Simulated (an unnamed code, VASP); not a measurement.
# AlRu in two plane-wave programs

Aim: how closely do two programs agree when they are given the same cell, functional and k mesh? The cell is taken from a series of runs on this material, whose earlier steps may have relaxed, scaled, displaced or heated it; both programs get it as it stands.

Method: plane waves, with VASP 6.6.1 beside it; LDA, in the unnamed code.

### Step 1. Set-up

The structure is trigonal, space group R-3m (No. 166). Conventional cell: a = 4.261 Å, b = 4.261 Å, c = 5.054 Å, α = 90.00°, β = 90.00°, γ = 120.00°. Nearest to Al lie 8 Ru at 2.53 to 2.60 Å. Ru has 8 Al at 2.53 to 2.60 Å nearest. Farther neighbours are not listed.

### Step 2. The unnamed code: zone-centre phonons, LDA

The unnamed code runs on its PAW soft_1 files.

Second derivatives magnify differences that forces hide, and they need a tight electronic threshold.

Contents of input.yaml:

```yaml
crystal:
  lattice:
    - [2.9811982324, -0.0315128967, -0.0315128967]
    - [-0.0315128967, 2.9811982324, -0.0315128967]
    - [-0.0315128967, -0.0315128967, 2.9811982324]
  atoms:
    - { symbol: Al, position: [0.0, 0.0, 0.0] }
    - { symbol: Ru, position: [0.5, 0.5, 0.5] }
kpoints:
  mp_grid: { grid: [16, 16, 16] }
hamiltonian:
  xc: lda
  pseudopotentials: { kind: paw, paw: { folder: soft_1 }, xc_functional: pbe }
scf:
  occupations: { method: methfessel_paxton, width: 0.2 }
output:
  eigenvalues: true
phonons:
  method: dfpt
```

Launch:

```
> dft run input.yaml --threads 4 --pin off --max-ram 10240MiB --backend cpu --events-out ev --progress --plain --runs-dir out
```

Numbers of over 12 decimals in the logs are rounded to 6 here.

Output:

```text
Engine: dft, aarch64-unknown-linux-gnu
Pseudopotentials: kind: paw
Pseudopotential: Al, paw, valence charge 3, recommended cutoff 420 eV (normal), soft_1/Al.paw
Pseudopotential: Ru, paw, valence charge 16, recommended cutoff 420 eV (normal), soft_1/Ru.paw
Functional definition: SPW92
  exchange = slater_x
  correlation = pw_c
Crystal: 2 atoms, lattice volume = 26.487 Å³
Basis set: ecut = 420 eV, 491 PW (Γ), exchange–correlation on 40×40×40 points (8 copies of the dense FFT grid, shifted against one another)
Bands: 14, of which v1, the nominal top of the filled ones, is band 10 counted from 1 (9 counted from 0)
Symmetry: 12 space group operations
k-points: 1098 of 4096 (irreducible under 2 space group operations, time reversal used)
Non-local potential: Al, projectors of the file, l = 0: 2, l = 1: 2, l = 2: 1
Non-local potential: Ru, projectors of the file, l = 0: 3, l = 1: 2, l = 2: 2, l = 3: 1
PAW form: soft (Blöchl's): semilocal exchange-correlation on the pseudo side does not see the compensation charge
PAW frozen core: Al, regenerated for the run's functional, and the local potential with it (the file was generated under x = pbe(κ = 0.804, μ = 0.219515), c = pbe(β = 0.066725))
PAW frozen core: Ru, regenerated for the run's functional, and the local potential with it (the file was generated under x = pbe(κ = 0.804, μ = 0.219515), c = pbe(β = 0.066725))
PAW one-centre angular grid: Al, 110 points (default); XC on 64 Gauss nodes
PAW one-centre angular grid: Ru, 590 points (default); XC on 64 Gauss nodes
Initial density: superposition of atomic densities (chi_scale 0.1, normalization cell, long waves kept (reshape's long-wave potential 0.00 eV rms))
Initial wavefunctions: pseudopotential atomic-orbital guess
Functional: x = slater, c = lda
SCF iter   1: F=—  HF=-6273.520453 eV  |F-HF|=—  |Δ(HF+E_count)|=         —  Δρ=1.16e-1  dr2=4.22e0  ethr=3.10e-3  ⟨swp⟩=4.7  Hψ=73904  notcnv=0
preconditioner: auto → none  [metal: Δε(μ)=0.007 eV  Ē_g=8.821 eV  σ=0.200 eV  W_gap=0.03  n_scr=6 (ndim 8)  ℏωp=23.9 eV  f_vac=0.000  D(μ)=1.44/eV (n_scr^D=18)  sad-step TF]
SCF iter   2: F=—  HF=-6272.832576 eV  |F-HF|=—  |Δ(HF+E_count)|=   6.88e-1  S|Δr|=    0.00e0  Δρ=6.84e-2  dr2=1.54e0  ethr=3.10e-3  ⟨swp⟩=3.0  Hψ=34955  notcnv=0  defer=69
SCF iter   3: F=—  HF=-6272.470279 eV  |F-HF|=—  |Δ(HF+E_count)|=   3.62e-1  S|Δr|=    0.00e0  Δρ=4.04e-3  dr2=4.58e-3  ethr=3.10e-3  ⟨swp⟩=2.1  Hψ=25341  notcnv=0  defer=69
SCF iter   4: F=—  HF=-6272.469587 eV  |F-HF|=—  |Δ(HF+E_count)|=   6.92e-4  S|Δr|=    0.00e0  Δρ=5.32e-4  dr2=1.77e-5  ethr=2.41e-5  ⟨swp⟩=1.3  Hψ=24707  notcnv=0  defer=69
SCF iter   5: F=—  HF=-6272.469597 eV  |F-HF|=—  |Δ(HF+E_count)|=   1.04e-5  S|Δr|=    0.00e0  Δρ=1.28e-4  dr2=2.33e-6  ethr=9.33e-8  ⟨swp⟩=2.1  Hψ=25217  notcnv=0  defer=69
SCF iter   6: F=—  HF=-6272.469598 eV  |F-HF|=—  |Δ(HF+E_count)|=   3.84e-7  S|Δr|=    0.00e0  Δρ=2.03e-5  dr2=4.02e-8  ethr=1.22e-8  ⟨swp⟩=2.0  Hψ=24482  notcnv=0  defer=69
SCF iter   7: F=—  HF=-6272.469598 eV  |F-HF|=—  |Δ(HF+E_count)|=   1.22e-8  S|Δr|=    0.00e0  Δρ=3.95e-6  dr2=3.33e-9  ethr=2.12e-10  ⟨swp⟩=2.7  Hψ=25657  notcnv=0  defer=69
SCF iter   8: F=-6272.469598 eV  HF=-6272.469598 eV  |F-HF|=5.46e-12  |Δ(HF+E_count)|=  9.60e-10  S|Δr|=    0.00e0  Δρ=2.17e-7  dr2=9.18e-12  ethr=1.00e-12  ⟨swp⟩=4.4  Hψ=76784  notcnv=0
the search or the solves at the SCF's close seem to have found levels that the self-consistency loop had missed (the run counts 2). By its estimate they hold under 1e-12 electrons; where the run keeps them, the occupations were computed again with them
SCF 1 converged in 8 iterations: F = -6272.469598 eV  dr2 = 9.18e-12
  greatest PAW one-centre occupation: 1.000 electrons in one spin orbital (limit 2), on the Ru atom at site 1 (counted from 0), in its partial waves of l = 0
DFPT response loops at Γ: preconditioner auto → Kerker (q_TF=auto, 2.581 Å⁻¹) (partly filled bands, converged f_vac=0.000); β = 1.00, the filter's whole step (`scf.mixing.beta` (0.50) is not read by the response loops under this deck's `scf.mixing.preconditioner`; to damp them name `kerker` or `kerker_dos`, under which they read `scf.mixing.beta`, and type it under 1.00, their step now; both keys bind the ground state too); Broyden in place of MSR1
SCF converged after 8 iterations
Stability not checked: this state was not tested for a lower state beside it, because cold or Methfessel-Paxton smearing, or corrected tetrahedra, fill the levels in a way that the test cannot read (fill_not_monotonic; see scf.lower_state_search)
Free energy (F): -6272.469598 eV
Harris-Foulkes:  -6272.469598 eV  (|F-HF|=5.46e-12)
Internal energy: -6272.468353 eV  (E = F + TS)
E sigma→0 (E₀):  -6272.469287 eV
Entropy (-TS):   -0.001245 eV (-0.622 meV/atom)
Fermi energy:    15.941458 eV
--- Per-component energies (eV) ---
  E_band       = -122.933491
  E_kinetic    = 488.744374
  E_local      = -1807.233502  (includes V_loc(G=0)·N_el)
  E_nonlocal   = 431.714492
  E_hartree    = 653.071494
  E_xc         = -208.465754
  E_vxc        = -246.615608  (∫ρ·V_xc dr)
  E_paw        = -3828.948160  (= ΣΔE_a)
  E_vpaw       = -295.686726  (= ΣTr[D̂ρ^β])
  E_aug_tail   = 0.000580  (compensation charges beyond the density's cutoff)
  E_ewald      = -2001.979278
  E_core_change = 0.627401  (= ΣΔE_core)
  E_smearing   = -0.001245  (= −TS)
  E_closure    = -0.000000  (closes the sum)
  Σ components = -6272.469598   (vs F -6272.469598, Δ=0.00e0)
--- Band table (eV; the first three rows and the last of 1098) ---
  k-point 0: bands = [... 6 lower, 12.2846, 16.0081, 16.1627, 16.1627, 21.9796, 22.0285, 22.0285, 26.9963]
  k-point 1: bands = [... 6 lower, 12.3127, 15.9330, 16.0676, 16.1486, 21.6350, 22.1561, 22.1776, 26.8199]
  k-point 2: bands = [... 6 lower, 12.3880, 15.6900, 15.8165, 16.1591, 20.7851, 22.5907, 22.5920, 26.3471]
  k-point 1097: bands = [... 6 lower, 11.3221, 17.5554, 17.5554, 18.4365, 19.8974, 19.8974, 20.4734, 24.4736]
--- Phonons (Γ-DFPT): 2 representative perturbations + reference, on 1098 of 4096 k-points (Σ response iterations 6) ---
  k mesh reduced under 2 symmetry operations, with k and −k counted as one. Each operation leaves every solved perturbation unchanged. A smaller set is not used because it would not reduce the number of displacements times k-points to solve
  ASR residual: 9.331e-5 → 0.000e0 eV/Å²; symmetrization residual: 1.785e-6 eV/Å²
  ASR residual per site (eV/Å²): 3.11e-5 9.33e-5
  Γ frequencies (cm⁻¹): 0.00 0.00 0.00 292.16 292.16 338.81
  non-analytic LO–TO correction: not included (Born effective charges unavailable; polar crystals: no LO–TO splitting at Γ)
```

The job ended after 19 s (4 threads of Arm Neoverse V2, shared host; peak memory 1.3 GiB).

### Step 3. VASP: zone-centre phonons, LDA

The same cell, functional (in two slightly different forms), mesh and smearing now go to VASP, with its own data sets.

Lines of VASP's logs that name or quote its potential files are left out.

Contents of INCAR:

```
SYSTEM = AlRu
PREC = Accurate
ENCUT = 500
EDIFF = 1E-08
NELM = 120
ISMEAR = 1
SIGMA = 0.2
LREAL = .FALSE.
ALGO = Normal
GGA = PW92
NBANDS = 14
LASPH = .TRUE.
LORBIT = 11
LWAVE = .FALSE.
LCHARG = .FALSE.
ISIF = 2
IBRION = 8
GGA_COMPAT = .FALSE.
KPAR = 2
```

Contents of POSCAR:

```
AlRu
1.0
    2.9811982324     -0.0315128967     -0.0315128967
   -0.0315128967      2.9811982324     -0.0315128967
   -0.0315128967     -0.0315128967      2.9811982324
Al Ru
1 1
Direct
    0.0000000000      0.0000000000      0.0000000000
    0.5000000000      0.5000000000      0.5000000000
```

Contents of KPOINTS:

```
Automatic mesh
0
Gamma
16 16 16
0 0 0
```

PAW data sets: Al and Ru_pv (LDA family, release 64).

Launch:

```
> mpirun -np 2 vasp_std
```

Output:

```text
[banner, memory and clock lines left out]
running    2 mpi-ranks, on    1 nodes
 distrk:  each k-point on    1 cores,    2 groups
 distr:  one band on    1 cores,    1 groups

 POSCAR found type information on POSCAR AlRu
 POSCAR found :  2 types and       2 ions
|                                                                             |
|               ----> ADVICE to this user running VASP <----                  |
|                                                                             |
|     You enforced a specific xc type in the INCAR file but a different       |
|     [... a line on the potential file left out ...]
|     I HOPE YOU KNOW WHAT YOU ARE DOING!                                     |
|                                                                             |

 LDA part: xc-table for (Slater(with rela. corr.)+PW92), standard interpolation
 POSCAR, INCAR and KPOINTS ok, starting setup
 FFT: planning ... GRIDC
 FFT: planning ... GRID_SOFT
 FFT: planning ... GRID
 WAVECAR not read
 entering main loop
       N       E                     dE             d eps       ncg     rms          rms(c)
DAV:   1     0.110908896316E+03    0.11091E+03   -0.92973E+03 12146   0.110E+03
DAV:   2    -0.149302492512E+02   -0.12584E+03   -0.12007E+03 12816   0.314E+02
DAV:   3    -0.168131655227E+02   -0.18829E+01   -0.18713E+01 14286   0.407E+01
DAV:   4    -0.168277146275E+02   -0.14549E-01   -0.14546E-01 15096   0.360E+00
DAV:   5    -0.168279362638E+02   -0.22164E-03   -0.22161E-03 14958   0.367E-01    0.125E+01
DAV:   6    -0.162437841049E+02    0.58415E+00   -0.25647E+00 12150   0.184E+01    0.239E+00
DAV:   7    -0.161664134183E+02    0.77371E-01   -0.21759E-01 12396   0.553E+00    0.216E+00
DAV:   8    -0.161461218597E+02    0.20292E-01   -0.23805E-02 14394   0.119E+00    0.201E-01
DAV:   9    -0.161459526077E+02    0.16925E-03   -0.73393E-04 14820   0.165E-01    0.128E-01
DAV:  10    -0.161459312854E+02    0.21322E-04   -0.44276E-05 14264   0.799E-02    0.127E-02
DAV:  11    -0.161459301437E+02    0.11417E-05   -0.47570E-06 15138   0.268E-02    0.711E-03
DAV:  12    -0.161459300448E+02    0.98927E-07   -0.16350E-07 14412   0.438E-03    0.999E-04
DAV:  13    -0.161459300401E+02    0.46516E-08   -0.70129E-09 10954   0.101E-03
   1 F= -.16145930E+02 E0= -.16145503E+02  d E =-.128083E-02
 Linear response reoptimize wavefunctions to high precision
DAV:   1    -0.161459300401E+02    0.47748E-11   -0.70325E-10 11458   0.267E-04
 Linear response DOF=           2
 Linear response progress:
  Degree of freedom:   1/  2
       N       E                     dE             d eps       ncg     rms          rms(c)
RMM:   1    -0.661513080814E-02   -0.66151E-02    0.39905E-03 57379   0.111E+00
RMM:   2    -0.610764216478E-02    0.50749E-03   -0.40743E-04 45874   0.147E-01    0.619E-02
RMM:   3    -0.604375254633E-02    0.63890E-04   -0.17836E-04 45073   0.812E-02    0.291E-02
RMM:   4    -0.610646965945E-02   -0.62717E-04   -0.90633E-05 48156   0.543E-02    0.716E-03
RMM:   5    -0.610776944592E-02   -0.12998E-05   -0.27649E-06 46630   0.154E-02    0.192E-03
RMM:   6    -0.611117307392E-02   -0.34036E-05   -0.27209E-07 52741   0.424E-03    0.780E-04
RMM:   7    -0.610957493149E-02    0.15981E-05   -0.30580E-08 50435   0.125E-03    0.114E-04
RMM:   8    -0.610969193555E-02   -0.11700E-06   -0.39685E-09 53165   0.329E-04    0.856E-05
RMM:   9    -0.610978643488E-02   -0.94499E-07   -0.17578E-09 56718   0.102E-04    0.247E-05
RMM:  10    -0.610979491844E-02   -0.84836E-08   -0.12303E-09 55690   0.457E-05    0.412E-06
 first order change of Fermi-energy  -0.18708E-03
 force on displaced ion       1 direction 1 :  -7.560  -0.780  -0.780
 Linear response progress:
  Degree of freedom:   2/  2
       N       E                     dE             d eps       ncg     rms          rms(c)
RMM:   1    -0.531660418023E+00   -0.53166E+00    0.42082E+00 31644   0.645E+01
RMM:   2    -0.641952692635E+00   -0.11029E+00   -0.12270E-01 45347   0.313E+00    0.156E-01
RMM:   3    -0.642227244571E+00   -0.27455E-03   -0.21569E-03 53861   0.366E-01    0.884E-02
RMM:   4    -0.641784841649E+00    0.44240E-03   -0.22633E-04 54653   0.139E-01    0.202E-02
RMM:   5    -0.641719316716E+00    0.65525E-04   -0.18532E-05 58370   0.357E-02    0.104E-02
RMM:   6    -0.641662897035E+00    0.56420E-04   -0.22036E-06 59042   0.111E-02    0.704E-04
RMM:   7    -0.641664532741E+00   -0.16357E-05   -0.41987E-07 62128   0.254E-03    0.438E-04
RMM:   8    -0.641666581716E+00   -0.20490E-05   -0.48814E-07 61615   0.101E-03    0.129E-04
RMM:   9    -0.641667718515E+00   -0.11368E-05   -0.32081E-07 63886   0.538E-04    0.501E-05
RMM:  10    -0.641668476797E+00   -0.75828E-06   -0.21296E-07 66530   0.347E-04    0.121E-05
RMM:  11    -0.641668578296E+00   -0.10150E-06   -0.13921E-07 66814   0.242E-04    0.534E-06
RMM:  12    -0.641668559909E+00    0.18387E-07   -0.86080E-08 72813   0.197E-04    0.212E-06
RMM:  13    -0.641668531234E+00    0.28675E-07   -0.60263E-08 73631   0.173E-04    0.838E-07
RMM:  14    -0.641668525624E+00    0.56099E-08   -0.47802E-08 73850   0.159E-04    0.319E-07
 first order change of Fermi-energy  -0.45684E-03
 force on displaced ion       2 direction 1 :  -7.558  -0.785  -0.785
 Linear response finished
```

Parts of OUTCAR (step 3):

```text
ion  position               nearest neighbor table
   1  0.000  0.000  0.000-   2 2.53   2 2.53   2 2.60   2 2.60   2 2.60   2 2.60   2 2.60   2 2.60

  LATTYP: Found a trigonal (rhomboedric) cell.
 ALAT       =     2.9815313224
 COS(alpha) =    -0.0210246595

 Subroutine GETGRP returns: Found 12 space group operations
 (whereof 12 operations were pure point group operations)

The static configuration has the point symmetry D_3d.

 Found    417 irreducible k-points:

   k-points           NKPTS =    417   k-points in BZ     NKDIM =    417   number of bands    NBANDS=     14

   dimension x,y,z NGX =    24 NGY =   24 NGZ =   24
   dimension x,y,z NGXF=    48 NGYF=   48 NGZF=   48

   ENCUT  =  500.0 eV  36.75 Ry    6.06 a.u.   5.44  5.44  5.44*2*pi/ulx,y,z

   NELECT =      17.0000    total number of electrons

 k-points in reciprocal lattice and weights: Automatic mesh
   0.00000000  0.00000000  0.00000000       0.000
   0.06250000  0.00000000  0.00000000       0.001
   0.12500000  0.00000000  0.00000000       0.001
   0.18750000  0.00000000  0.00000000       0.001
   0.25000000  0.00000000  0.00000000       0.001
   0.31250000  0.00000000  0.00000000       0.001
   0.37500000  0.00000000  0.00000000       0.001
   0.43750000 -0.00000000 -0.00000000       0.001
   0.50000000  0.00000000  0.00000000       0.001
[...]
-0.43750000  0.50000000  0.43750000       0.001
   0.50000000  0.50000000  0.50000000       0.000

 average (electrostatic) potential at core
       1 -66.6852       2 -68.2962

  Total       -0.8940891     -0.8940891     -0.8940891      0.4809427      0.4809427      0.4809427
  in kB      -54.0835815    -54.0835815    -54.0835815     29.0922965     29.0922965     29.0922965
  external PRESSURE =     -54.0835815 kB  Pullay stress =       0.0000000 kB

  energy-cutoff  :      500.00
  volume of cell :       26.49
      direct lattice vectors                 reciprocal lattice vectors
     2.981198232 -0.031512897 -0.031512897     0.335511373  0.003584428  0.003584428
    -0.031512897  2.981198232 -0.031512897     0.003584428  0.335511373  0.003584428
    -0.031512897 -0.031512897  2.981198232     0.003584428  0.003584428  0.335511373

 POSITION                                       TOTAL-FORCE (eV/Angst)
 -----------------------------------------------------------------------------------
      0.00000      0.00000      0.00000         0.000000      0.000000      0.000000
      1.45909      1.45909      1.45909        -0.000000     -0.000000      0.000000
 -----------------------------------------------------------------------------------
    total drift:                                0.000000     -0.000000     -0.000000

 Eigenvectors and eigenvalues of the dynamical matrix
 ----------------------------------------------------

   1 f  =   10.231749 THz    64.287976 2PiTHz  341.294415 cm-1    42.315095 meV
             X         Y         Z           dx          dy          dz
      0.000000  0.000000  0.000000     0.512888    0.512888    0.512888
      1.459086  1.459086  1.459086    -0.265103   -0.265103   -0.265103

   2 f  =    8.819767 THz    55.416231 2PiTHz  294.195761 cm-1    36.475609 meV
             X         Y         Z           dx          dy          dz
      0.000000  0.000000  0.000000    -0.192743   -0.509330    0.702074
      1.459086  1.459086  1.459086     0.099532    0.263016   -0.362548

   3 f  =    8.819767 THz    55.416231 2PiTHz  294.195761 cm-1    36.475609 meV
             X         Y         Z           dx          dy          dz
      0.000000  0.000000  0.000000     0.699404   -0.516623   -0.182781
      1.459086  1.459086  1.459086    -0.361170    0.266782    0.094388

   4 f/i=    0.001680 THz     0.010556 2PiTHz    0.056040 cm-1     0.006948 meV
             X         Y         Z           dx          dy          dz
      0.000000  0.000000  0.000000    -0.265103   -0.265103   -0.265103
      1.459086  1.459086  1.459086    -0.512888   -0.512888   -0.512888

   5 f/i=    0.001946 THz     0.012226 2PiTHz    0.064907 cm-1     0.008047 meV
             X         Y         Z           dx          dy          dz
      0.000000  0.000000  0.000000    -0.161265   -0.212212    0.373477
      1.459086  1.459086  1.459086    -0.312289   -0.410948    0.723237

   6 f/i=    0.001946 THz     0.012226 2PiTHz    0.064907 cm-1     0.008047 meV
             X         Y         Z           dx          dy          dz
      0.000000  0.000000  0.000000    -0.338148    0.308733    0.029414
      1.459086  1.459086  1.459086    -0.654822    0.597862    0.056961

 ELASTIC MODULI CONTR FROM IONIC RELAXATION (kBar)
 Direction    XX          YY          ZZ          XY          YZ          ZX
 --------------------------------------------------------------------------------
 XX           0.0000      0.0000      0.0000      0.0000      0.0000      0.0000
 YY           0.0000      0.0000      0.0000      0.0000      0.0000      0.0000
 ZZ           0.0000      0.0000      0.0000      0.0000      0.0000      0.0000
 XY           0.0000      0.0000      0.0000      0.0000      0.0000      0.0000
 YZ           0.0000      0.0000      0.0000      0.0000      0.0000      0.0000
 ZX           0.0000      0.0000      0.0000      0.0000      0.0000      0.0000
 --------------------------------------------------------------------------------
```

This run has no spin polarisation. Its electron count is odd, so without a moment it is a metal by construction.

### Step 4. Side by side

Known differences besides the potentials themselves: the data sets hold 19 valence electrons in the unnamed code (on its PAW soft_1 files) and 17 in VASP; the cutoff is 420 eV in the unnamed code and 500 eV in VASP; VASP's log shows a relativistic correction to its local exchange, the unnamed code's none. Total energies have different zeros and are not compared.

Both answers:

| quantity | unnamed code | VASP | difference |
| --- | --- | --- | --- |
| optical mode 1 to 2 (cm⁻¹) | 292.2 | 294.2 | -0.69 % |
| optical mode 3 (cm⁻¹) | 338.8 | 341.3 | -0.73 % |

Modes are paired by rising frequency, not by their patterns, so a pair may set unlike modes beside each other; they are those without the splitting of longitudinal modes.

### Step 5. Results

* r.m.s. difference of the optical zone-centre modes, each program's sorted by frequency (zone-centre phonons, LDA): 2.2 cm⁻¹
* difference in optical mode 3 (zone-centre phonons, LDA): -0.7 %

What this shows: The r.m.s. difference of the optical zone-centre modes, each program's sorted by frequency is 2.2 cm⁻¹ (zone-centre phonons, LDA). The data sets hold unlike numbers of valence electrons (19 in the unnamed code and 17 in VASP), so part of the differences may come from the potentials. Among the rows given in per cent, the largest difference of the zone-centre phonons, LDA pair is in optical mode 3, -0.7 %. Such differences can come from data sets, numerical settings and the points named under the comparisons, not from the functional's error against experiment.

[Lines on the potential files, build, host, timing and source positions are cut from VASP's logs without a mark.]

[Logs are printed without paths, hosts, clocks, repeated set-up lines and the standing remarks that a program may print on its own settings, such as how far it seeks lower states.]

[Hosts, paths, dates, database ids (printed as entryN), source tags and the programs' standing remarks are cut or masked in the printed files.]

[VASP runs that did not converge can be left out without a line of their own.]
